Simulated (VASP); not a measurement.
# SnAs (Fm-3m) in VASP: band structure with PBEsol

Aim: the band structure of SnAs with PBEsol.

Everything below comes from runs of VASP 6.6.1. Logs are shortened: lines on timing, memory, paths and dates and some standing lists are left out, and cuts for length are marked.

## Step 1: The structure

Symmetry: Fm-3m, No. 225, cubic system. Conventional cell: a = 5.717 Å, b = 5.717 Å, c = 5.717 Å, α = 90.00°, β = 90.00°, γ = 90.00°. Sn (site symmetry m-3m) is surrounded by 6 As at 2.86 Å. As (site symmetry m-3m) is surrounded by 6 Sn at 2.86 Å.

## Step 2: Band structure, PBEsol

INCAR

```
SYSTEM = SnAs
PREC = Accurate
ENCUT = 420
EDIFF = 1E-7
ISMEAR = 0
SIGMA = 0.02
LREAL = .False.
LASPH = .True.
NELM = 100
ALGO = Normal
ISIF = 2
LWAVE = .False.
LCHARG = .False.
GGA = PS
KPAR = 4
```

KPOINTS

```
Automatic mesh
0
Gamma
  10 10 10
  0 0 0
```

POSCAR

```
SnAs                                    
1.0
    0.0000000000      2.8584088354      2.8584088354
    2.8584088354      0.0000000000      2.8584088354
    2.8584088354      2.8584088354      0.0000000000
  Sn              As            
     1     1
Direct
     0.0000000000000000    0.0000000000000000    0.0000000000000000
     0.5000000000000000    0.5000000000000000    0.5000000000000000
```

KPOINTS_OPT

```
path GXWKGLUWLK,UX
15
line-mode
reciprocal
 0.0000000000  0.0000000000  0.0000000000  G
 0.5000000000  0.0000000000  0.5000000000  X

 0.5000000000  0.0000000000  0.5000000000  X
 0.5000000000  0.2500000000  0.7500000000  W

 0.5000000000  0.2500000000  0.7500000000  W
 0.3750000000  0.3750000000  0.7500000000  K

 0.3750000000  0.3750000000  0.7500000000  K
 0.0000000000  0.0000000000  0.0000000000  G

 0.0000000000  0.0000000000  0.0000000000  G
 0.5000000000  0.5000000000  0.5000000000  L

 0.5000000000  0.5000000000  0.5000000000  L
 0.6250000000  0.2500000000  0.6250000000  U

 0.6250000000  0.2500000000  0.6250000000  U
 0.5000000000  0.2500000000  0.7500000000  W

 0.5000000000  0.2500000000  0.7500000000  W
 0.5000000000  0.5000000000  0.5000000000  L

 0.5000000000  0.5000000000  0.5000000000  L
 0.3750000000  0.3750000000  0.7500000000  K

 0.6250000000  0.2500000000  0.6250000000  U
 0.5000000000  0.0000000000  0.5000000000  X
```

Potentials or basis: VASP PAW PBE potentials, release 64 (Sn_d_GW, As_GW).

Run with:

```sh
$ cat potpaw_PBE.64/Sn_d_GW/POTCAR potpaw_PBE.64/As_GW/POTCAR > POTCAR
$ mpirun -np 4 vasp_std > vasp.out
```

OUTCAR:

```text
SYSTEM = SnAs
   PREC = Accurate
   ENCUT = 420
   EDIFF = 1E-7
   ISMEAR = 0
   LREAL = .False.
   LASPH = .True.
   NELM = 100
   ISIF = 2
   GGA = PS

 ion  position               nearest neighbor table
   1  0.000  0.000  0.000-   2 2.86   2 2.86   2 2.86   2 2.86   2 2.86   2 2.86
   2  0.500  0.500  0.500-   1 2.86   1 2.86   1 2.86   1 2.86   1 2.86   1 2.86

  LATTYP: Found a face centered cubic cell.
 ALAT       =     5.7168176708

  Lattice vectors:

 A1 = (   0.0000000000,   2.8584088354,   2.8584088354)
 A2 = (   2.8584088354,   0.0000000000,   2.8584088354)
 A3 = (   2.8584088354,   2.8584088354,   0.0000000000)

Analysis of symmetry for initial positions (statically):
=====================================================================
 Subroutine PRICEL returns:
 Original cell was already a primitive cell.

 Routine SETGRP: Setting up the symmetry group for a
 face centered cubic supercell.

 Subroutine GETGRP returns: Found 48 space group operations
 (whereof 48 operations were pure point group operations)
 out of a pool of 48 trial point group operations.

The static configuration has the point symmetry O_h .

Analysis of symmetry for dynamics (positions and initial velocities):
=====================================================================
 Subroutine PRICEL returns:
 Original cell was already a primitive cell.

 Routine SETGRP: Setting up the symmetry group for a
 face centered cubic supercell.

 Subroutine GETGRP returns: Found 48 space group operations
 (whereof 48 operations were pure point group operations)
 out of a pool of 48 trial point group operations.

The dynamic configuration has the point symmetry O_h .

 Subroutine INISYM returns: Found 48 space group operations
 (whereof 48 operations are pure point group operations),
 and found     1 'primitive' translations

----------------------------------------------------------------------------------------

                                     Primitive cell

  volume of cell :      46.7093

  direct lattice vectors                    reciprocal lattice vectors
     0.000000000  2.858408835  2.858408835    -0.174922493  0.174922493  0.174922493
     2.858408835  0.000000000  2.858408835     0.174922493 -0.174922493  0.174922493
     2.858408835  2.858408835  0.000000000     0.174922493  0.174922493 -0.174922493

  length of vectors
     4.042400542  4.042400542  4.042400542     0.302974646  0.302974646  0.302974646

  position of ions in fractional coordinates (direct lattice)
     0.000000000  0.000000000  0.000000000
     0.500000000  0.500000000  0.500000000

  ion indices of the primitive-cell ions
   primitive index   ion index
                 1           1
                 2           2

----------------------------------------------------------------------------------------

 KPOINTS: Automatic mesh

Automatic generation of k-mesh.
 Grid dimensions read from file:
 generate k-points for:   10   10   10

 Generating k-lattice:

  Cartesian coordinates                     Fractional coordinates (reciprocal lattice)
    -0.017492249  0.017492249  0.017492249     0.100000000  0.000000000  0.000000000
     0.017492249 -0.017492249  0.017492249     0.000000000  0.100000000  0.000000000
     0.017492249  0.017492249 -0.017492249     0.000000000  0.000000000  0.100000000

  Length of vectors
     0.030297465  0.030297465  0.030297465

  Shift w.r.t. Gamma in fractional coordinates (k-lattice)
     0.000000000  0.000000000  0.000000000

 Subroutine IBZKPT returns following result:
 ===========================================

 Found     47 irreducible k-points:

 Following reciprocal coordinates:
            Coordinates               Weight
  0.000000  0.000000  0.000000      1.000000
  0.100000  0.000000  0.000000      8.000000
  0.200000  0.000000  0.000000      8.000000
  0.300000  0.000000  0.000000      8.000000
  0.400000  0.000000  0.000000      8.000000
  0.500000  0.000000  0.000000      4.000000
[... 16 lines left out ...]
  0.300000  0.300000  0.000000      6.000000
  0.400000  0.300000  0.000000     24.000000
 [... further k-points ...]
   k-points           NKPTS =     47   k-points in BZ     NKDIM =     47   number of bands    NBANDS=     13
   number of dos      NEDOS =    301   number of ions     NIONS =      2
   total plane-waves  NPLWV =  21952
   dimension x,y,z NGX =    28 NGY =   28 NGZ =   28
   dimension x,y,z NGXF=    56 NGYF=   56 NGZF=   56
   ions per type =               1   1
   NGX,Y,Z   is equivalent  to a cutoff of  11.52, 11.52, 11.52 a.u.
   NGXF,Y,Z  is equivalent  to a cutoff of  23.03, 23.03, 23.03 a.u.
 SYSTEM =  SnAs
   PREC   = accura    normal or accurate (medium, high low for compatibility)
   ISTART =      0    job   : 0-new  1-cont  2-samecut
   ICHARG =      2    charge: 1-file 2-atom 10-const
   ISPIN  =      1    spin polarized calculation?
   LNONCOLLINEAR =      F non collinear calculations
   LSORBIT =      F    spin-orbit coupling
   LASPH  =      T    aspherical Exc in radial PAW
   ENCUT  =  420.0 eV  30.87 Ry    5.56 a.u.   6.75  6.75  6.75*2*pi/ulx,y,z
   NELM   =    100;   NELMIN=  2; NELMDL= -5     # of ELM steps
   EDIFF  = 0.1E-06   stopping-criterion for ELM
   LREAL  =      F    real-space projection
   EDIFFG = 0.1E-05   stopping-criterion for IOM
   NSW    =      0    number of steps for IOM
   IBRION =     -1    ionic relax: 0-MD 1-quasi-New 2-CG
   NFREE  =      0    steps in history (QN), initial steepest desc. (CG)
   ISIF   =      2    stress and relaxation
   ISYM   =      2    0-nonsym 1-usesym 2-fastsym
   POTIM  = 0.5000    time-step for ionic-motion
   TEBEG  =    0.0;   TEEND  =   0.0 temperature during run
   PSTRESS=    0.0 pullay stress
   NELECT =      19.0000    total number of electrons
   NUPDOWN=      -1.0000    fix difference up-down
   EMIN   =  10.00;   EMAX   =-10.00  energy-range for DOS
   EFERMI =   0.00;   METHOD = LEGACY
   ISMEAR =     0;   SIGMA  =   0.02  broadening in eV -4-tet -1-fermi 0-gaus
   EFERMI_NEDOS =   21; number of points for ismear=-14 and -15
   IALGO  =     38    algorithm
   IMIX   =      4    mixing-type and parameters
     AMIX     =   0.40;   BMIX     =  1.00
     AMIX_MAG =   1.60;   BMIX_MAG =  1.00
  volume/ion in A,a.u.               =      23.35       157.60
  Fermi-wavevector in a.u.,A,eV,Ry     =   1.212993  2.292225 20.018965  1.471352
  Thomas-Fermi vector in A             =   2.348459
   LORBIT       =      0    0 simple, 1 ext, 2 COOP (PROOUT), +10 PAW based schemes
   GGA     = PS    functional components
   LHFCALC =     F    Hartree Fock is set to
   AEXX    =    0.0000 exact exchange contribution
   IVDW    =     0    specifies the selected vdW correction
   LEPSILON=     F    determine dielectric tensor
   LRPA    =     F    only Hartree local field effects (RPA)
 non-spin polarized calculation
 Gauss-broadening in eV      SIGMA  =   0.02
  energy-cutoff  :      420.00
  volume of cell :       46.71
 maximum number of plane-waves:       941
   NGX = 13   NGY = 13   NGZ = 13

 number of electron      19.0000007 magnetization

 Free energy of the ion-electron system (eV)
  ---------------------------------------------------
  ext. energy  EPLUGINS =         0.00000000
  ---------------------------------------------------
  free energy    TOTEN  =        -9.54021036 eV

  energy without entropy =       -9.53967448  energy(sigma->0) =       -9.53994242

 E-fermi :   5.7024     XC(G=0): -10.5184

 val. band max:        5.6667709431   @ k =  -0.3000   0.5000   0.2000
 cond. band min:       5.7052926228   @ k =   0.4000   0.2000   0.1000
 fundamental gap:      0.0385216797
 Fermi energy:         5.7023702749

 k-point     1 :       0.0000    0.0000    0.0000
  band No.  band energies     occupation
      1     -15.9097      2.00000
      2     -15.9097      2.00000
      3     -15.8985      2.00000
      4     -15.8985      2.00000
      5     -15.8985      2.00000
      6      -7.6377      2.00000
      7       2.9176      2.00000
      8       4.4908      2.00000
      9       4.4908      2.00000
     10       4.4908      2.00000
     11      11.0525      0.00000
     12      11.0526      0.00000
     13      11.0530      0.00000

 k-point     2 :       0.1000    0.0000    0.0000
  band No.  band energies     occupation
      1     -15.9107      2.00000
      2     -15.9107      2.00000
      3     -15.8981      2.00000
      4     -15.8967      2.00000
      5     -15.8967      2.00000
      6      -7.5172      2.00000
      7       1.9599      2.00000
      8       4.5037      2.00000
      9       4.5037      2.00000
     10       5.2104      2.00000
     11      10.3222      0.00000
     12      10.3222      0.00000
     13      10.3304      0.00000

 k-point     3 :       0.2000    0.0000    0.0000
  band No.  band energies     occupation
      1     -15.9142      2.00000
      2     -15.9142      2.00000
      3     -15.8972      2.00000
      4     -15.8911      2.00000
      5     -15.8911      2.00000
      6      -7.1619      2.00000
      7       0.4378      2.00000
      8       4.5587      2.00000
      9       4.5587      2.00000
     10       5.9862      0.00000
     11       9.1268      0.00000
     12       9.1268      0.00000
     13       9.3826      0.00000
[... 305 lines left out ...]
 k-point    23 :       0.3000    0.3000    0.0000
  band No.  band energies     occupation
      1     -15.9403      2.00000
      2     -15.9072      2.00000
      3     -15.9002      2.00000
      4     -15.8767      2.00000
      5     -15.8767      2.00000
      6      -6.2564      2.00000
      7      -0.0546      2.00000
      8       2.8769      2.00000
      9       2.8769      2.00000
     10       3.2650      2.00000
     11       8.8944      0.00000
     12      10.9706      0.00000
     13      11.9565      0.00000

 k-point    24 :       0.4000    0.3000    0.0000
  band No.  band energies     occupation
      1     -15.9463      2.00000
      2     -15.9071      2.00000
      3     -15.9005      2.00000
      4     -15.8730      2.00000
      5     -15.8717      2.00000
      6      -5.7652      2.00000
      7      -0.6523      2.00000
      8       1.9673      2.00000
      9       2.7186      2.00000
     10       3.1169      2.00000
     11       8.9505      0.00000
     12      11.5592      0.00000
     13      11.7258      0.00000

 [... further k-points ...]

------------------------ aborting loop because EDIFF is reached ----------------------------------------

  FORCE on cell =-STRESS in cart. coord.  units (eV):
  Direction    XX          YY          ZZ          XY          YZ          ZX
  --------------------------------------------------------------------------------------
  -------------------------------------------------------------------------------------
  Total       -0.0474875     -0.0474875     -0.0474875     -0.0000000      0.0000000     -0.0000000
  in kB       -1.6288716     -1.6288716     -1.6288716     -0.0000000      0.0000000     -0.0000000
  external PRESSURE =      -1.6288716 kB  Pullay stress =       0.0000000 kB

 VOLUME and BASIS-vectors are now :
 -----------------------------------------------------------------------------
  energy-cutoff  :      420.00
  volume of cell :       46.71
      direct lattice vectors                 reciprocal lattice vectors
     0.000000000  2.858408835  2.858408835    -0.174922493  0.174922493  0.174922493
     2.858408835  0.000000000  2.858408835     0.174922493 -0.174922493  0.174922493
     2.858408835  2.858408835  0.000000000     0.174922493  0.174922493 -0.174922493

 POSITION                                       TOTAL-FORCE (eV/Angst)
 -----------------------------------------------------------------------------------
      0.00000      0.00000      0.00000         0.000000      0.000000     -0.000000
      2.85841      2.85841      2.85841         0.000000     -0.000000      0.000000
 -----------------------------------------------------------------------------------
    total drift:                               -0.000000      0.000000      0.000000

  FREE ENERGIE OF THE ION-ELECTRON SYSTEM (eV)
  ---------------------------------------------------
  free  energy   TOTEN  =        -9.5402103559 eV

  energy  without entropy=       -9.5396744774  energy(sigma->0) =       -9.53994242
```

It took 15 s on 4 MPI ranks of Intel Xeon Platinum 8488C (Sapphire Rapids), shared host; peak memory 0.18 GiB.

What came out:

```yaml
Free_energy: -9.5402 eV
Pressure: -0.2 GPa
Band_gap_along_the_path: none (metal or under the smearing width)
```

Levels at the corners of the path, in eV from the Fermi level:
| point | band 7 | band 8 | band 9 | band 10 | band 11 | band 12 | band 13 |
| --- | --- | --- | --- | --- | --- | --- | --- |
| Γ | -2.78 | -1.21 | -1.21 | -1.21 | 5.35 | 5.35 | 5.37 |
| X | -5.99 | -5.68 | -3.44 | -3.44 | 2.54 | 7.42 | 7.42 |
| X | -5.99 | -5.68 | -3.44 | -3.44 | 2.54 | 7.42 | 7.42 |
| W | -7.22 | -4.99 | -4.99 | 0.80 | 2.03 | 5.83 | 5.83 |
| W | -7.22 | -4.99 | -4.99 | 0.80 | 2.03 | 5.83 | 5.83 |
| K | -7.35 | -5.46 | -2.80 | -1.95 | 4.38 | 4.92 | 6.02 |
| K | -7.35 | -5.46 | -2.80 | -1.95 | 4.38 | 4.92 | 6.02 |
| Γ | -2.78 | -1.21 | -1.21 | -1.21 | 5.35 | 5.36 | 5.38 |
| Γ | -2.78 | -1.21 | -1.21 | -1.21 | 5.35 | 5.35 | 5.36 |
| L | -8.65 | -0.73 | -0.73 | 0.71 | 1.22 | 1.22 | 2.26 |
| L | -8.65 | -0.73 | -0.73 | 0.71 | 1.22 | 1.22 | 2.26 |
| U | -7.35 | -5.46 | -2.80 | -1.95 | 4.38 | 4.92 | 6.02 |
| U | -7.35 | -5.46 | -2.80 | -1.95 | 4.38 | 4.92 | 6.02 |
| W | -7.22 | -4.99 | -4.99 | 0.80 | 2.03 | 5.83 | 5.83 |
| W | -7.22 | -4.99 | -4.99 | 0.80 | 2.03 | 5.83 | 5.83 |
| L | -8.65 | -0.73 | -0.73 | 0.71 | 1.22 | 1.22 | 2.26 |
| L | -8.65 | -0.73 | -0.73 | 0.71 | 1.22 | 1.22 | 2.26 |
| K | -7.35 | -5.46 | -2.80 | -1.95 | 4.38 | 4.92 | 6.02 |
| U | -7.35 | -5.46 | -2.80 | -1.95 | 4.38 | 4.92 | 6.02 |
| X | -5.99 | -5.68 | -3.44 | -3.44 | 2.54 | 7.42 | 7.42 |

Caveat: the PAW data sets were made with another functional, which shifts forces and pressure a little; spin-orbit coupling is left out, which moves the levels of the heavy elements.
